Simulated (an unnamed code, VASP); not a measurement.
This is a calculation of NbTe for VASP 6.6.1.

Contents of INCAR:

```
PREC = Accurate
ENCUT = 520
EDIFF = 1E-7
ISMEAR = -1
SIGMA = 0.05
LREAL = False
LASPH = True
NELM = 80
ALGO = Normal
ISIF = 2
LWAVE = False
LCHARG = False
GGA = PS
NBANDS = 16
```

File KPOINTS:

```
regular mesh
0
Gamma
  8 8 7
```

Contents of POSCAR:

```
NbTe
1.0
    3.7029743866      0.0000000000      0.0000000000
   -1.8514871933      3.2068698884      0.0000000000
    0.0000000000      0.0000000000      3.6942110000
Te Nb
1 1
Direct
    0.6653620000      0.3295180000     -0.0056360000
    0.0006730000     -0.0027150000      0.5068540000
```

Potentials or basis: VASP PAW PBE potentials, release 64 (Te, Nb_sv).

Run with:

```console
$ cat potpaw_PBE.64/Te/POTCAR potpaw_PBE.64/Nb_sv/POTCAR > POTCAR
$ mpirun -np 1 vasp_std > vasp.out
```

Translate it to the unnamed code. Potentials there: unnamed-code PAW.

As run (the cutoff follows the program's own potentials):

input.yaml

```yaml
crystal:
  lattice:
    - [3.7029743866, 0.0, 0.0]
    - [-1.8514871933, 3.2068698884, 0.0]
    - [0.0, 0.0, 3.694211]
  atoms:
    - { symbol: Te, position: [0.665362, 0.329518, -0.005636] }
    - { symbol: Nb, position: [0.000673, -0.002715, 0.506854] }
hamiltonian:
  xc: pbesol
  pseudopotentials: { kind: paw }
kpoints:
  mp_grid: { grid: [8, 8, 7] }
scf:
  occupations: { method: fermi_dirac, width: 0.05 }
output:
  forces: true
  stress: true
  eigenvalues: true
```

Potentials or basis: unnamed-code PAW.

Run with:

```bash
$ dft run input.yaml --threads 1 --pin off --max-ram 3584MiB --backend cpu --events-out ev --progress --plain --runs-dir out
```

Both were run:

|  | VASP | unnamed code | unnamed code less VASP |
| --- | --- | --- | --- |
| gap on the k mesh at the Fermi level (eV) | none | none | - |
| pressure (GPa) | -5.2 | -5.1 | +0.09 |
| largest component of the traceless stress (GPa) | 0.11 | 0.11 | 0.000 |
| rms of the force components (eV/Å) | 0.247 | 0.248 | +0.0007 |

Atom by atom the forces differ by 0.001 eV/Å (rms over components). A gap of «none» marks a metal or a gap that the smearing closes. With one functional, cell and mesh, what is left measures potentials, basis and numerics. The two sets of potentials don't hold the same shells in valence.

Caveats: the PAW data sets were made with another functional, which shifts forces and pressure a little (VASP); the PAW data sets come from PBE, with cores solved anew for the run's functional, which leaves a small shift of forces and pressure (unnamed code). The runs have no spin-orbit coupling, so splittings on Te are missing.

Run times:

|  | VASP | unnamed code |
| --- | --- | --- |
| wall time | not given | 16 s |
| run on | 1 core | 1 thread |
| processor | AMD EPYC 7R43 (Zen 3) | Intel Xeon at 2.3 GHz |
| launch command | `mpirun -np 1 vasp_std > vasp.out` | `dft run input.yaml --threads 1 --pin off --max-ram 3584MiB --backend cpu --events-out ev --progress --plain --runs-dir out` |

Each time is that of a single run on a shared host, so it is rough. A time includes anything else that the run computed. The unnamed code was a development build.
